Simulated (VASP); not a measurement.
# TaW (P1) in VASP: reference runs

Aim: a first look at TaW with PBE, on the cell as given.

Everything below comes from runs of VASP 6.6.1. Logs are shortened: lines on timing, memory, paths and dates and some standing lists are left out, and cuts for length are marked.

### 1 The undisturbed crystal

The typed cell holds 2 atoms: a = 2.816 Å, b = 2.816 Å, c = 4.521 Å, α = 90.00°, β = 90.00°, γ = 110.04°.

The cell comes from a database or a generator and needn't be the stable form of this composition.

### 2 Single point, PBE (all atoms moved at random, sigma 0.4 Å a component)

Contents of INCAR:

```
SYSTEM = TaW
ALGO = Normal
EDIFF = 1E-7
ENCUT = 520
GGA = PE
ISIF = 2
ISMEAR = -1
LASPH = .True.
LCHARG = .False.
LREAL = .False.
LWAVE = .False.
NBANDS = 20
NELM = 60
PREC = Accurate
SIGMA = 0.05
```

Contents of KPOINTS:

```
k-points
0
Gamma
  10 10 6
  0 0 0
```

Contents of POSCAR:

```
TaW
1.0
    1.6141287900     -2.3070255000      0.0000000000
    1.6141287900      2.3070255000      0.0000000000
    0.0000000000      0.0000000000      4.5213984100
Ta W
1 1
Direct
    0.0849310900      0.9834073800      0.9925515100
    0.4150689100      0.5165926200      0.5074484900
```

Potentials or basis: VASP PAW PBE potentials, release 64 (Ta_pv, W_sv).

Launch:

```sh
> cat potpaw_PBE.64/Ta_pv/POTCAR potpaw_PBE.64/W_sv/POTCAR > POTCAR
> mpirun -np 1 vasp_std > vasp.out
```

OUTCAR:

```text
SYSTEM = TaW
   EDIFF = 1E-7
   ENCUT = 520
   GGA = PE
   ISIF = 2
   ISMEAR = -1
   LASPH = .True.
   LREAL = .False.
   NELM = 60
   PREC = Accurate

 ion  position               nearest neighbor table
   1  0.085  0.983  0.993-   2 2.64   2 2.75   2 2.87   2 2.90   2 2.97   2 3.00   2 3.54
   2  0.415  0.517  0.507-   1 2.64   1 2.75   1 2.87   1 2.90   1 2.97   1 3.00   1 3.54

  LATTYP: Found a base centered orthorhombic cell.
 ALAT       =     3.2282575800
 B/A-ratio  =     1.4292697796
 C/A-ratio  =     1.4005692848

  Lattice vectors:

 A1 = (   1.6141287900,  -2.3070255000,   0.0000000000)
 A2 = (   1.6141287900,   2.3070255000,   0.0000000000)
 A3 = (   0.0000000000,   0.0000000000,   4.5213984100)

Analysis of symmetry for initial positions (statically):
=====================================================================
 Subroutine PRICEL returns:
 Original cell was already a primitive cell.

 Routine SETGRP: Setting up the symmetry group for a
 base centered orthorhombic supercell.

 Subroutine GETGRP returns: Found  1 space group operations
 (whereof  1 operations were pure point group operations)
 out of a pool of  8 trial point group operations.

The static configuration has the point symmetry C_1 .

Analysis of symmetry for dynamics (positions and initial velocities):
=====================================================================
 Subroutine PRICEL returns:
 Original cell was already a primitive cell.

 Routine SETGRP: Setting up the symmetry group for a
 base centered orthorhombic supercell.

 Subroutine GETGRP returns: Found  1 space group operations
 (whereof  1 operations were pure point group operations)
 out of a pool of  8 trial point group operations.

The dynamic configuration has the point symmetry C_1 .

 Subroutine INISYM returns: Found  1 space group operations
 (whereof  1 operations are pure point group operations),
 and found     1 'primitive' translations

----------------------------------------------------------------------------------------

                                     Primitive cell

  volume of cell :      33.6739

  direct lattice vectors                    reciprocal lattice vectors
     1.614128790 -2.307025500  0.000000000     0.309764625 -0.216729291  0.000000000
     1.614128790  2.307025500  0.000000000     0.309764625  0.216729291  0.000000000
     0.000000000  0.000000000  4.521398410     0.000000000  0.000000000  0.221170512

  length of vectors
     2.815631085  2.815631085  4.521398410     0.378055166  0.378055166  0.221170512

  position of ions in fractional coordinates (direct lattice)
     0.084931090  0.983407380  0.992551510
     0.415068910  0.516592620  0.507448490

  ion indices of the primitive-cell ions
   primitive index   ion index
                 1           1
                 2           2

----------------------------------------------------------------------------------------

 KPOINTS: k-points

Automatic generation of k-mesh.
 Grid dimensions read from file:
 generate k-points for:   10   10    6

 Generating k-lattice:

  Cartesian coordinates                     Fractional coordinates (reciprocal lattice)
     0.030976463 -0.021672929  0.000000000     0.100000000  0.000000000  0.000000000
     0.030976463  0.021672929  0.000000000     0.000000000  0.100000000  0.000000000
     0.000000000  0.000000000  0.036861752     0.000000000  0.000000000  0.166666667

  Length of vectors
     0.037805517  0.037805517  0.036861752

  Shift w.r.t. Gamma in fractional coordinates (k-lattice)
     0.000000000  0.000000000  0.000000000

 Subroutine IBZKPT returns following result:
 ===========================================

 Found    304 irreducible k-points:

 Following reciprocal coordinates:
            Coordinates               Weight
  0.000000  0.000000  0.000000      1.000000
  0.100000 -0.000000  0.000000      2.000000
 -0.000000  0.100000  0.000000      2.000000
  0.200000 -0.000000  0.000000      2.000000
 -0.000000  0.200000  0.000000      2.000000
  0.300000 -0.000000  0.000000      2.000000
[... 16 lines left out ...]
 -0.300000  0.100000  0.000000      2.000000
  0.100000 -0.300000  0.000000      2.000000
 [... further k-points ...]
   k-points           NKPTS =    304   k-points in BZ     NKDIM =    304   number of bands    NBANDS=     20
   number of dos      NEDOS =    301   number of ions     NIONS =      2
   total plane-waves  NPLWV =  20736
   dimension x,y,z NGX =    24 NGY =   24 NGZ =   36
   dimension x,y,z NGXF=    48 NGYF=   48 NGZF=   72
   ions per type =               1   1
   NGX,Y,Z   is equivalent  to a cutoff of  14.17, 14.17, 13.24 a.u.
   NGXF,Y,Z  is equivalent  to a cutoff of  28.34, 28.34, 26.47 a.u.
 SYSTEM =  TaW
   PREC   = accura    normal or accurate (medium, high low for compatibility)
   ISTART =      0    job   : 0-new  1-cont  2-samecut
   ICHARG =      2    charge: 1-file 2-atom 10-const
   ISPIN  =      1    spin polarized calculation?
   LNONCOLLINEAR =      F non collinear calculations
   LSORBIT =      F    spin-orbit coupling
   LASPH  =      T    aspherical Exc in radial PAW
   ENCUT  =  520.0 eV  38.22 Ry    6.18 a.u.   5.24  5.24  8.41*2*pi/ulx,y,z
   NELM   =     60;   NELMIN=  2; NELMDL= -5     # of ELM steps
   EDIFF  = 0.1E-06   stopping-criterion for ELM
   LREAL  =      F    real-space projection
   EDIFFG = 0.1E-05   stopping-criterion for IOM
   NSW    =      0    number of steps for IOM
   IBRION =     -1    ionic relax: 0-MD 1-quasi-New 2-CG
   NFREE  =      0    steps in history (QN), initial steepest desc. (CG)
   ISIF   =      2    stress and relaxation
   ISYM   =      2    0-nonsym 1-usesym 2-fastsym
   POTIM  = 0.5000    time-step for ionic-motion
   TEBEG  =    0.0;   TEEND  =   0.0 temperature during run
   PSTRESS=    0.0 pullay stress
   NELECT =      25.0000    total number of electrons
   NUPDOWN=      -1.0000    fix difference up-down
   EMIN   =  10.00;   EMAX   =-10.00  energy-range for DOS
   EFERMI =   0.00;   METHOD = LEGACY
   ISMEAR =    -1;   SIGMA  =   0.05  broadening in eV -4-tet -1-fermi 0-gaus
   EFERMI_NEDOS =   21; number of points for ismear=-14 and -15
   IALGO  =     38    algorithm
   IMIX   =      4    mixing-type and parameters
     AMIX     =   0.40;   BMIX     =  1.00
     AMIX_MAG =   1.60;   BMIX_MAG =  1.00
  volume/ion in A,a.u.               =      16.84       113.62
  Fermi-wavevector in a.u.,A,eV,Ry     =   1.482371  2.801276 29.897785  2.197425
  Thomas-Fermi vector in A             =   2.596166
   LORBIT       =      0    0 simple, 1 ext, 2 COOP (PROOUT), +10 PAW based schemes
   GGA     = PE    functional components
[... 5 lines left out ...]
 non-spin polarized calculation
  energy-cutoff  :      520.00
  volume of cell :       33.67
 maximum number of plane-waves:       926
 NGX is ok and might be reduce to    24
   NGX = 11   NGY = 11   NGZ = 17

 number of electron      25.0000004 magnetization

 Free energy of the ion-electron system (eV)
  ---------------------------------------------------
  ext. energy  EPLUGINS =         0.00000000
  ---------------------------------------------------
  free energy    TOTEN  =       -24.15342381 eV

  energy without entropy =      -24.13857123  energy(sigma->0) =      -24.14599752

 E-fermi :   8.3136     XC(G=0): -13.1128

 val. band max:        8.3095060093   @ k =   0.4000   0.1000   0.5000
 cond. band min:       8.3162137975   @ k =  -0.2000   0.1000   0.3333
 fundamental gap:      0.0067077882
 Fermi energy:         8.3135726644

 k-point     1 :       0.0000    0.0000    0.0000
  band No.  band energies     occupation
      1     -65.3266      2.00000
      2     -29.6833      2.00000
      3     -29.2762      2.00000
      4     -29.1051      2.00000
      5     -25.4965      2.00000
      6     -25.1368      2.00000
[... 12 lines left out ...]
     19      14.5466      0.00000
     20      19.2824      0.00000

 k-point     2 :       0.1000   -0.0000    0.0000
  band No.  band energies     occupation
      1     -65.3220      2.00000
      2     -29.6688      2.00000
      3     -29.3218      2.00000
      4     -29.1362      2.00000
      5     -25.4935      2.00000
      6     -25.2040      2.00000
[... 12 lines left out ...]
     19      14.9437      0.00000
     20      19.1839      0.00000

 k-point     3 :      -0.0000    0.1000    0.0000
  band No.  band energies     occupation
      1     -65.3220      2.00000
      2     -29.6662      2.00000
      3     -29.3149      2.00000
      4     -29.1437      2.00000
      5     -25.4975      2.00000
      6     -25.1936      2.00000
[... 12 lines left out ...]
     19      15.4207      0.00000
     20      19.1252      0.00000

 k-point     4 :       0.2000   -0.0000    0.0000
  band No.  band energies     occupation
      1     -65.3100      2.00000
      2     -29.6307      2.00000
      3     -29.4809      2.00000
      4     -29.1740      2.00000
      5     -25.4861      2.00000
      6     -25.4307      2.00000
[... 12 lines left out ...]
     19      16.5022      0.00000
     20      18.6382      0.00000

 k-point     5 :      -0.0000    0.2000    0.0000
  band No.  band energies     occupation
      1     -65.3100      2.00000
      2     -29.6210      2.00000
      3     -29.4663      2.00000
      4     -29.1908      2.00000
      5     -25.5008      2.00000
      6     -25.4121      2.00000
[... 12 lines left out ...]
     19      17.2988      0.00000
     20      18.4274      0.00000
[... 353 lines left out ...]
      6     -25.4552      2.00000
[... 12 lines left out ...]
     19      18.0434      0.00000
     20      19.2750      0.00000

 k-point    22 :       0.1000   -0.4000    0.0000
  band No.  band energies     occupation
      1     -65.2807      2.00000
      2     -29.8320      2.00000
      3     -29.5220      2.00000
      4     -29.2741      2.00000
      5     -25.9100      2.00000
      6     -25.4910      2.00000
[... 12 lines left out ...]
     19      17.6772      0.00000
     20      19.4019      0.00000

 k-point    23 :      -0.3000    0.1000    0.0000
  band No.  band energies     occupation
      1     -65.2931      2.00000
      2     -29.6642      2.00000
      3     -29.5863      2.00000
      4     -29.2412      2.00000
      5     -25.6756      2.00000
      6     -25.4605      2.00000
[... 12 lines left out ...]
     19      17.5740      0.00000
     20      18.5265      0.00000

 k-point    24 :       0.1000   -0.3000    0.0000
  band No.  band energies     occupation
      1     -65.2931      2.00000
      2     -29.6476      2.00000
      3     -29.5713      2.00000
      4     -29.2604      2.00000
      5     -25.6574      2.00000
      6     -25.4847      2.00000
[... 12 lines left out ...]
     19      18.0904      0.00000
     20      18.8897      0.00000

 [... further k-points ...]
[... 5 lines left out ...]
  --------------------------------------------------------------------------------------
  -------------------------------------------------------------------------------------
  Total        1.6650799     -0.1826510      4.3960500      0.9264858      0.3782617     -0.0662875
  in kB       79.2231881     -8.6903881    209.1605871     44.0814612     17.9973930     -3.1539087
  external PRESSURE =      93.2311290 kB  Pullay stress =       0.0000000 kB

 VOLUME and BASIS-vectors are now :
 -----------------------------------------------------------------------------
  energy-cutoff  :      520.00
  volume of cell :       33.67
      direct lattice vectors                 reciprocal lattice vectors
     1.614128790 -2.307025500  0.000000000     0.309764625 -0.216729291  0.000000000
     1.614128790  2.307025500  0.000000000     0.309764625  0.216729291  0.000000000
     0.000000000  0.000000000  4.521398410     0.000000000  0.000000000  0.221170512

 POSITION                                       TOTAL-FORCE (eV/Angst)
 -----------------------------------------------------------------------------------
      1.72444      2.07281      4.48772        -1.057315      1.605012      1.018192
      1.50382      0.23422      2.29438         1.057315     -1.605012     -1.018192
 -----------------------------------------------------------------------------------
    total drift:                               -0.000030     -0.000035     -0.000010

  FREE ENERGIE OF THE ION-ELECTRON SYSTEM (eV)
  ---------------------------------------------------
  free  energy   TOTEN  =       -24.1534238099 eV

  energy  without entropy=      -24.1385712345  energy(sigma->0) =      -24.14599752
```

Run time: 2.6 min. Hardware: 1 thread of Intel Xeon Platinum 8259CL at 2.50GHz (Skylake/Cascade Lake), shared host; peak memory 0.32 GiB.

Results:

| Item | Value |
| --- | --- |
| Free energy | -24.1534 eV |
| Pressure | 9.3 GPa |
| Largest force | 2.175 eV/Å |
| Band gap on the k mesh | none (metal or under the smearing width) |

Forces on the atoms (eV/Å):
```
Ta  -1.057  1.605  1.018
W    1.057 -1.605 -1.018
```

Stress tensor (GPa, compression positive):
```
 7.92  4.41 -0.32
 4.41 -0.87  1.80
-0.32  1.80 20.92
```

Caveat: forces of over 1 eV/Å show positions far from the minimum, so gaps and moduli don't describe the material at rest. The run has no spin-orbit coupling, so splittings on Ta, W are missing.
